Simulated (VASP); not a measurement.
# HgGe (Pm-3m) in VASP: further runs

Runs on HgGe. Level: PBE. Tasks: single point, relaxation of cell and atoms.

All numbers are computed with VASP 6.6.1; they aren't measurements. Logs are shortened: lines on timing, memory, paths and dates and some standing lists are left out, and cuts for length are marked.

### 1 The cell of the first run

Symmetry: Pm-3m, No. 221, cubic system. Conventional cell: a = 3.538 Å, b = 3.538 Å, c = 3.538 Å, α = 90.00°, β = 90.00°, γ = 90.00°. Ge (site symmetry m-3m) has 8 Hg at 3.06 Å and 6 Ge at 3.54 Å within 4.0 Å. Within 4.0 Å of Hg (site symmetry m-3m) lie 8 Ge at 3.06 Å and 6 Hg at 3.54 Å.

### 2 Single point, PBE

INCAR

```
PREC = Accurate
ENCUT = 520
EDIFF = 1E-6
ISMEAR = 0
SIGMA = 0.1
LREAL = F
LASPH = T
NELM = 100
ALGO = Normal
ISIF = 2
LWAVE = F
LCHARG = T
GGA = PE
LELF = T
LVHAR = T
NBANDS = 20
```

KPOINTS

```
Automatic mesh
0
Gamma
  6 6 6
```

POSCAR

```
HgGe
1.0
    3.5380763929      0.0000000000      0.0000000000
    0.0000000000      3.5380763929      0.0000000000
    0.0000000000      0.0000000000      3.5380763929
Ge Hg
1 1
Direct
    0.5000000000      0.5000000000      0.5000000000
    0.0000000000      0.0000000000      0.0000000000
```

Potentials or basis: VASP PAW PBE potentials, release 64 (Ge_d, Hg).

The run is started by

```
$ cat potpaw_PBE.64/Ge_d/POTCAR potpaw_PBE.64/Hg/POTCAR > POTCAR
$ mpirun -np 1 vasp_std > vasp.out
```

OUTCAR:

```text
PREC = Accurate
   ENCUT = 520
   EDIFF = 1E-6
   ISMEAR = 0
   LREAL = F
   LASPH = T
   NELM = 100
   ISIF = 2
   GGA = PE

 ion  position               nearest neighbor table
   1  0.500  0.500  0.500-   2 3.06   2 3.06   2 3.06   2 3.06   2 3.06   2 3.06   2 3.06   2 3.06

   2  0.000  0.000  0.000-   1 3.06   1 3.06   1 3.06   1 3.06   1 3.06   1 3.06   1 3.06   1 3.06

  LATTYP: Found a simple cubic cell.
 ALAT       =     3.5380763929

  Lattice vectors:

 A1 = (   3.5380763929,   0.0000000000,   0.0000000000)
 A2 = (   0.0000000000,   3.5380763929,   0.0000000000)
 A3 = (   0.0000000000,   0.0000000000,   3.5380763929)

Analysis of symmetry for initial positions (statically):
=====================================================================
 Subroutine PRICEL returns:
 Original cell was already a primitive cell.

 Routine SETGRP: Setting up the symmetry group for a
 simple cubic supercell.

 Subroutine GETGRP returns: Found 48 space group operations
 (whereof 48 operations were pure point group operations)
 out of a pool of 48 trial point group operations.

The static configuration has the point symmetry O_h .

Analysis of symmetry for dynamics (positions and initial velocities):
=====================================================================
 Subroutine PRICEL returns:
 Original cell was already a primitive cell.

 Routine SETGRP: Setting up the symmetry group for a
 simple cubic supercell.

 Subroutine GETGRP returns: Found 48 space group operations
 (whereof 48 operations were pure point group operations)
 out of a pool of 48 trial point group operations.

The dynamic configuration has the point symmetry O_h .

 Subroutine INISYM returns: Found 48 space group operations
 (whereof 48 operations are pure point group operations),
 and found     1 'primitive' translations

----------------------------------------------------------------------------------------

                                     Primitive cell

  volume of cell :      44.2896

  direct lattice vectors                    reciprocal lattice vectors
     3.538076393  0.000000000  0.000000000     0.282639460  0.000000000  0.000000000
     0.000000000  3.538076393  0.000000000     0.000000000  0.282639460  0.000000000
[... 74 lines left out ...]
   ISPIN  =      1    spin polarized calculation?
   LNONCOLLINEAR =      F non collinear calculations
   LSORBIT =      F    spin-orbit coupling
   LASPH  =      T    aspherical Exc in radial PAW
   ENCUT  =  520.0 eV  38.22 Ry    6.18 a.u.   6.58  6.58  6.58*2*pi/ulx,y,z
   NELM   =    100;   NELMIN=  2; NELMDL= -5     # of ELM steps
   EDIFF  = 0.1E-05   stopping-criterion for ELM
   LREAL  =      F    real-space projection
   EDIFFG = 0.1E-04   stopping-criterion for IOM
   NSW    =      0    number of steps for IOM
   IBRION =     -1    ionic relax: 0-MD 1-quasi-New 2-CG
   NFREE  =      0    steps in history (QN), initial steepest desc. (CG)
   ISIF   =      2    stress and relaxation
   ISYM   =      2    0-nonsym 1-usesym 2-fastsym
   POTIM  = 0.5000    time-step for ionic-motion
   TEBEG  =    0.0;   TEEND  =   0.0 temperature during run
   PSTRESS=    0.0 pullay stress
   NELECT =      26.0000    total number of electrons
   NUPDOWN=      -1.0000    fix difference up-down
   EMIN   =  10.00;   EMAX   =-10.00  energy-range for DOS
   EFERMI =   0.00;   METHOD = LEGACY
   ISMEAR =     0;   SIGMA  =   0.10  broadening in eV -4-tet -1-fermi 0-gaus
   EFERMI_NEDOS =   21; number of points for ismear=-14 and -15
   IALGO  =     38    algorithm
   IMIX   =      4    mixing-type and parameters
     AMIX     =   0.40;   BMIX     =  1.00
     AMIX_MAG =   1.60;   BMIX_MAG =  1.00
  volume/ion in A,a.u.               =      22.14       149.44
  Fermi-wavevector in a.u.,A,eV,Ry     =   1.370773  2.590385 25.565585  1.879017
  Thomas-Fermi vector in A             =   2.496529
   LORBIT       =      0    0 simple, 1 ext, 2 COOP (PROOUT), +10 PAW based schemes
   GGA     = PE    functional components
   LHFCALC =     F    Hartree Fock is set to
   AEXX    =    0.0000 exact exchange contribution
   IVDW    =     0    specifies the selected vdW correction
   LEPSILON=     F    determine dielectric tensor
   LRPA    =     F    only Hartree local field effects (RPA)
 non-spin polarized calculation
 Gauss-broadening in eV      SIGMA  =   0.10
  energy-cutoff  :      520.00
  volume of cell :       44.29
 maximum number of plane-waves:      1222
 NGX is ok and might be reduce to    28
   NGX = 13   NGY = 13   NGZ = 13

 number of electron      25.9999997 magnetization

 Free energy of the ion-electron system (eV)
  ---------------------------------------------------
  ext. energy  EPLUGINS =         0.00000000
  ---------------------------------------------------
  free energy    TOTEN  =        -3.98189830 eV

  energy without entropy =       -3.96905843  energy(sigma->0) =       -3.97547837

 E-fermi :   4.1927     XC(G=0): -10.8818

 val. band max:        4.1562078900   @ k =   0.5000   0.3333   0.1667
 cond. band min:       4.2612596230   @ k =   0.1667   0.1667   0.1667
 fundamental gap:      0.1050517330
 Fermi energy:         4.1927457120

 k-point     1 :       0.0000    0.0000    0.0000
  band No.  band energies     occupation
      1     -20.6255      2.00000
      2     -20.6255      2.00000
      3     -20.6098      2.00000
      4     -20.6098      2.00000
      5     -20.6098      2.00000
      6      -6.8525      2.00000
[... 449 lines left out ...]
     19      24.4917      0.00000
     20      24.4917      0.00000

------------------------ aborting loop because EDIFF is reached ----------------------------------------

  FORCE on cell =-STRESS in cart. coord.  units (eV):
  Direction    XX          YY          ZZ          XY          YZ          ZX
  --------------------------------------------------------------------------------------
  -------------------------------------------------------------------------------------
  Total        0.1264533      0.1264533      0.1264533      0.0000000     -0.0000000      0.0000000
  in kB        4.5744539      4.5744539      4.5744539      0.0000000     -0.0000000      0.0000000
  external PRESSURE =       4.5744539 kB  Pullay stress =       0.0000000 kB

 VOLUME and BASIS-vectors are now :
 -----------------------------------------------------------------------------
  energy-cutoff  :      520.00
  volume of cell :       44.29
      direct lattice vectors                 reciprocal lattice vectors
     3.538076393  0.000000000  0.000000000     0.282639460  0.000000000  0.000000000
     0.000000000  3.538076393  0.000000000     0.000000000  0.282639460  0.000000000
     0.000000000  0.000000000  3.538076393     0.000000000  0.000000000  0.282639460

 POSITION                                       TOTAL-FORCE (eV/Angst)
 -----------------------------------------------------------------------------------
      1.76904      1.76904      1.76904         0.000000      0.000000      0.000000
      0.00000      0.00000      0.00000         0.000000      0.000000      0.000000
 -----------------------------------------------------------------------------------
    total drift:                                0.000000      0.000000      0.000000

  FREE ENERGIE OF THE ION-ELECTRON SYSTEM (eV)
  ---------------------------------------------------
  free  energy   TOTEN  =        -3.9818983024 eV

  energy  without entropy=       -3.9690584285  energy(sigma->0) =       -3.97547837
```

OSZICAR:

```text
N       E                     dE             d eps       ncg     rms          rms(c)
DAV:   1     0.206760635255E+03    0.20676E+03   -0.13678E+04   956   0.285E+03
DAV:   2     0.169243849542E+02   -0.18984E+03   -0.18331E+03   808   0.614E+02
DAV:   3    -0.363309612398E+01   -0.20557E+02   -0.20343E+02   896   0.122E+02
DAV:   4    -0.414322855925E+01   -0.51013E+00   -0.50975E+00   884   0.187E+01
DAV:   5    -0.414972441703E+01   -0.64959E-02   -0.64958E-02   888   0.242E+00    0.399E+00
DAV:   6    -0.398781856358E+01    0.16191E+00   -0.49688E-01   864   0.630E+00    0.358E+00
DAV:   7    -0.398399143689E+01    0.38271E-02   -0.34957E-02   872   0.149E+00    0.194E+00
DAV:   8    -0.398195677860E+01    0.20347E-02   -0.32947E-03  1056   0.753E-01    0.904E-02
DAV:   9    -0.398188220270E+01    0.74576E-04   -0.46924E-04   960   0.289E-01    0.220E-02
DAV:  10    -0.398189629967E+01   -0.14097E-04   -0.53635E-05   976   0.963E-02    0.165E-02
DAV:  11    -0.398189781051E+01   -0.15108E-05   -0.44254E-06  1016   0.272E-02    0.575E-03
DAV:  12    -0.398189830239E+01   -0.49188E-06   -0.31171E-07   460   0.519E-03
   1 F= -.39818983E+01 E0= -.39754784E+01  d E =-.128399E-01
```

stdout:

```text
POSCAR found type information on POSCAR GeHg
 POSCAR found :  2 types and       2 ions
 scaLAPACK will be used
 LDA part: xc-table for (Slater+PW92), standard interpolation
 POSCAR, INCAR and KPOINTS ok, starting setup
 FFT: planning ... GRIDC
 FFT: planning ... GRID_SOFT
 FFT: planning ... GRID
 WAVECAR not read
 entering main loop
```

It took 8.4 s on 1 thread of Intel Xeon 6975P-C (Granite Rapids), shared host; peak memory 0.16 GiB.

What came out:

```
Free energy            : -3.9819 eV
Pressure               : 0.5 GPa
Band gap on the k mesh : zero (bands 13 and 14 overlap by 6.22 eV)
```

Caveat: spin-orbit coupling is left out, which moves the levels of the heavy elements.

### 3 Relaxation of cell and atoms, PBE

This run uses another cell than the first one, of 15.87 Å³/atom.

INCAR

```
ALGO = Normal
EDIFF = 1E-6
EDIFFG = -0.05
ENCUT = 600
GGA = PE
IBRION = 2
ISIF = 3
ISMEAR = 0
LASPH = True
LCHARG = False
LREAL = False
LWAVE = False
NELM = 100
NSW = 80
PREC = Accurate
SIGMA = 0.1
```

KPOINTS

```
k-points
0
Gamma
  6 6 6
```

POSCAR

```
HgGe
1.0
    3.1658922788      0.0000000000      0.0000000000
    0.0000000000      3.1658922788      0.0000000000
    0.0000000000      0.0000000000      3.1658922788
Ge Hg
1 1
Direct
    0.5000000000      0.5000000000      0.5000000000
    0.0000000000      0.0000000000      0.0000000000
```

Potentials or basis: VASP PAW PBE potentials, release 64 (Ge_d, Hg).

The run is started by

```
$ cat potpaw_PBE.64/Ge_d/POTCAR potpaw_PBE.64/Hg/POTCAR > POTCAR
$ mpirun -np 1 vasp_std > vasp.out
```

OUTCAR:

```text
EDIFF = 1E-6
   EDIFFG = -0.05
   ENCUT = 600
   GGA = PE
   IBRION = 2
   ISIF = 3
   ISMEAR = 0
   LASPH = True
   LREAL = False
   NELM = 100
   NSW = 80
   PREC = Accurate

 ion  position               nearest neighbor table
   1  0.500  0.500  0.500-   2 2.74   2 2.74   2 2.74   2 2.74   2 2.74   2 2.74   2 2.74   2 2.74

   2  0.000  0.000  0.000-   1 2.74   1 2.74   1 2.74   1 2.74   1 2.74   1 2.74   1 2.74   1 2.74

  LATTYP: Found a simple cubic cell.
 ALAT       =     3.1658922788

  Lattice vectors:

 A1 = (   3.1658922788,   0.0000000000,   0.0000000000)
 A2 = (   0.0000000000,   3.1658922788,   0.0000000000)
 A3 = (   0.0000000000,   0.0000000000,   3.1658922788)

Analysis of symmetry for initial positions (statically):
=====================================================================
 Subroutine PRICEL returns:
 Original cell was already a primitive cell.

 Routine SETGRP: Setting up the symmetry group for a
 simple cubic supercell.

 Subroutine GETGRP returns: Found 48 space group operations
 (whereof 48 operations were pure point group operations)
 out of a pool of 48 trial point group operations.

The static configuration has the point symmetry O_h .

Analysis of symmetry for dynamics (positions and initial velocities):
=====================================================================
 Subroutine PRICEL returns:
 Original cell was already a primitive cell.

 Routine SETGRP: Setting up the symmetry group for a
 simple cubic supercell.

 Subroutine GETGRP returns: Found 48 space group operations
 (whereof 48 operations were pure point group operations)
 out of a pool of 48 trial point group operations.

The dynamic configuration has the point symmetry O_h .

 Subroutine INISYM returns: Found 48 space group operations
 (whereof 48 operations are pure point group operations),
 and found     1 'primitive' translations

[... 79 lines left out ...]
 SYSTEM =  unknown system
   PREC   = accura    normal or accurate (medium, high low for compatibility)
   ISTART =      0    job   : 0-new  1-cont  2-samecut
   ICHARG =      2    charge: 1-file 2-atom 10-const
   ISPIN  =      1    spin polarized calculation?
   LNONCOLLINEAR =      F non collinear calculations
   LSORBIT =      F    spin-orbit coupling
   LASPH  =      T    aspherical Exc in radial PAW
   ENCUT  =  600.0 eV  44.10 Ry    6.64 a.u.   6.32  6.32  6.32*2*pi/ulx,y,z
   NELM   =    100;   NELMIN=  2; NELMDL= -5     # of ELM steps
   EDIFF  = 0.1E-05   stopping-criterion for ELM
   LREAL  =      F    real-space projection
   EDIFFG = -.5E-01   stopping-criterion for IOM
   NSW    =     80    number of steps for IOM
   IBRION =      2    ionic relax: 0-MD 1-quasi-New 2-CG
   NFREE  =      1    steps in history (QN), initial steepest desc. (CG)
   ISIF   =      3    stress and relaxation
   ISYM   =      2    0-nonsym 1-usesym 2-fastsym
   POTIM  = 0.5000    time-step for ionic-motion
   TEBEG  =    0.0;   TEEND  =   0.0 temperature during run
   PSTRESS=    0.0 pullay stress
   NELECT =      26.0000    total number of electrons
   NUPDOWN=      -1.0000    fix difference up-down
   EMIN   =  10.00;   EMAX   =-10.00  energy-range for DOS
   EFERMI =   0.00;   METHOD = LEGACY
   ISMEAR =     0;   SIGMA  =   0.10  broadening in eV -4-tet -1-fermi 0-gaus
   EFERMI_NEDOS =   21; number of points for ismear=-14 and -15
   IALGO  =     38    algorithm
   IMIX   =      4    mixing-type and parameters
     AMIX     =   0.40;   BMIX     =  1.00
     AMIX_MAG =   1.60;   BMIX_MAG =  1.00
  volume/ion in A,a.u.               =      15.87       107.07
  Fermi-wavevector in a.u.,A,eV,Ry     =   1.531921  2.894912 31.929923  2.346783
  Thomas-Fermi vector in A             =   2.639199
   LORBIT       =      0    0 simple, 1 ext, 2 COOP (PROOUT), +10 PAW based schemes
   GGA     = PE    functional components
   LHFCALC =     F    Hartree Fock is set to
   AEXX    =    0.0000 exact exchange contribution
   IVDW    =     0    specifies the selected vdW correction
   LEPSILON=     F    determine dielectric tensor
   LRPA    =     F    only Hartree local field effects (RPA)
 conjugate gradient relaxation of ions
 non-spin polarized calculation
 Gauss-broadening in eV      SIGMA  =   0.10
  energy-cutoff  :      600.00
  volume of cell :       31.73
 maximum number of plane-waves:      1080
 NGX is ok and might be reduce to    28
   NGX = 13   NGY = 13   NGZ = 13

--------------------------------------- Ionic step        1  -------------------------------------------

 number of electron      25.9999996 magnetization

 Free energy of the ion-electron system (eV)
  ---------------------------------------------------
  ext. energy  EPLUGINS =         0.00000000
  ---------------------------------------------------
  free energy    TOTEN  =        -2.68858782 eV

  energy without entropy =       -2.67667224  energy(sigma->0) =       -2.68263003

 E-fermi :   7.9468     XC(G=0): -12.6885

 val. band max:        7.9137290900   @ k =   0.5000   0.3333   0.1667
 cond. band min:       7.9770970619   @ k =   0.3333   0.1667   0.0000
 fundamental gap:      0.0633679720
 Fermi energy:         7.9468319942
[... 876 lines left out ...]
--------------------------------------- Ionic step        3  -------------------------------------------

 number of electron      25.9999997 magnetization

 Free energy of the ion-electron system (eV)
  ---------------------------------------------------
  ext. energy  EPLUGINS =         0.00000000
  ---------------------------------------------------
  free energy    TOTEN  =        -3.97601296 eV

  energy without entropy =       -3.96325109  energy(sigma->0) =       -3.96963202

 E-fermi :   4.1792     XC(G=0): -10.8741

 val. band max:        4.1423763049   @ k =   0.5000   0.3333   0.1667
 cond. band min:       4.2489702060   @ k =   0.1667   0.1667   0.1667
 fundamental gap:      0.1065939011
 Fermi energy:         4.1792221685
[... 427 lines left out ...]
  FREE ENERGIE OF THE ION-ELECTRON SYSTEM (eV)
  ---------------------------------------------------
  free  energy   TOTEN  =        -3.9760129620 eV

  energy  without entropy=       -3.9632510861  energy(sigma->0) =       -3.96963202

 reached required accuracy - stopping structural energy minimisation
```

Run time: 21 s. Hardware: 1 thread of Intel Xeon 6975P-C (Granite Rapids), shared host; peak memory 0.16 GiB.

What came out:

- Free energy: -3.9760 eV
- Relaxed volume: 22.18 Å³/atom
- Relaxed cell: a = 3.540 Å, b = 3.540 Å, c = 3.540 Å, α = 90.00°, β = 90.00°, γ = 90.00°
- Space group after relaxing (to 0.1 Å): Pm-3m (No. 221)
- Energy gained by relaxing: 643.7 meV/atom
- Ionic steps: 3
- Pressure after relaxing: 0.3 GPa
- Band gap on the k mesh: zero (bands 13 and 14 overlap by 6.22 eV)

The path:
| step | energy change (eV) | largest force (eV/Å) | pressure (GPa) | volume (Å³) |
| --- | --- | --- | --- | --- |
| 1 | 0.0000 | 0.0000 | 46.25 | 31.73 |
| 2 | -0.8895 | 0.0000 | -7.47 | 57.75 |
| 3 | -1.2874 | 0.0000 | 0.30 | 44.36 |

Final structure:
```
Ge Hg
1.0
     3.53984    0.00000    0.00000
     0.00000    3.53984    0.00000
     0.00000    0.00000    3.53984
Ge Hg
1 1
Direct
  0.50000 0.50000 0.50000
  0.00000 0.00000 0.00000
```

Levels at points of the mesh, in eV from the Fermi level:
```csv
k point,band 11,band 12,band 13,band 14,band 15,band 16
"(0.00, 0.00, 0.00)",-6.53,-0.15,1.05,1.05,1.05,7.06
"(0.50, 0.00, 0.00)",-6.50,-5.34,3.56,3.56,4.64,5.10
"(0.50, 0.50, 0.00)",-4.83,-3.32,-3.32,-2.66,3.57,8.59
"(0.50, 0.50, 0.50)",-6.18,-0.40,0.47,0.47,0.47,1.42
```

Caveat: the volume moved by over 15 % at a fixed basis, so the end points are rough; spin-orbit coupling is left out, which moves the levels of the heavy elements.

### 4 Single point, PBE

This run uses another cell than the first one, of 15.87 Å³/atom.

INCAR

```
SYSTEM = HgGe
  PREC = Accurate
  ENCUT = 520
  EDIFF = 1E-6
  ISMEAR = 0
  SIGMA = 0.1
  LREAL = .FALSE.
  LASPH = .TRUE.
  NELM = 100
  ALGO = Normal
  ISIF = 2
  LWAVE = .FALSE.
  LCHARG = .FALSE.
  GGA = PE
  NBANDS = 20
```

KPOINTS

```
Automatic mesh
0
G
  6 6 6
  0 0 0
```

POSCAR is that of step 3.

The run is started by

```
$ cat potpaw_PBE.64/Ge_d/POTCAR potpaw_PBE.64/Hg/POTCAR > POTCAR
$ mpirun -np 1 vasp_std > vasp.out
```

Wall time 5.4 s (1 thread of Intel Xeon 6975P-C (Granite Rapids), shared host); peak memory 0.13 GiB.

Results (log left out):

* Free energy: -2.6885 eV
* Pressure: 46.2 GPa
* Band gap on the k mesh: zero (bands 13 and 14 overlap by 7.94 eV)

Levels at points of the mesh, in eV from the Fermi level:
```csv
k point,band 9,band 10,band 11,band 12,band 13,band 14,band 15,band 16,band 17,band 18
"(0.00, 0.00, 0.00)",-7.62,-7.62,-7.62,0.77,0.77,0.77,2.36,7.84,7.84,16.90
"(0.50, 0.00, 0.00)",-8.44,-8.44,-7.58,-6.13,5.06,5.06,6.53,6.93,7.55,7.66
"(0.50, 0.50, 0.00)",-8.12,-6.97,-5.33,-5.33,-3.95,-2.87,4.60,9.89,9.89,11.76
"(0.50, 0.50, 0.50)",-6.94,-6.94,-5.85,0.52,0.52,0.52,0.54,0.94,0.94,0.94
```

Caveat: the cell stands under pressure; spin-orbit coupling is left out, which moves the levels of the heavy elements.

### 5 Summary

| task | cell | cutoff (eV) | gap on the mesh (eV) | pressure (GPa) |
| --- | --- | --- | --- | --- |
| single point | a = 3.538 Å, 2 atoms | 520 | none | 0.5 |
| relaxation of cell and atoms | relaxed from a = 3.166 Å, 2 atoms | 600 | none | 0.3 |
| single point | a = 3.166 Å, 2 atoms | 520 | none | 46.2 |

Alike in all rows: level PBE; potentials or basis VASP PAW PBE potentials, release 64 (Ge_d, Hg); no spin polarisation; k mesh 6 × 6 × 6; smearing gaussian 0.1 eV.

Caveats: spin-orbit coupling is left out, which moves the levels of the heavy elements; the volume moved by over 15 % at a fixed basis, so the end points are rough (at least some runs); the cell stands under pressure (at least some runs).

Absolute energies hang on the potentials; compare differences alone.

The gap in the log of VASP goes by the Fermi energy; the results here count the filled bands.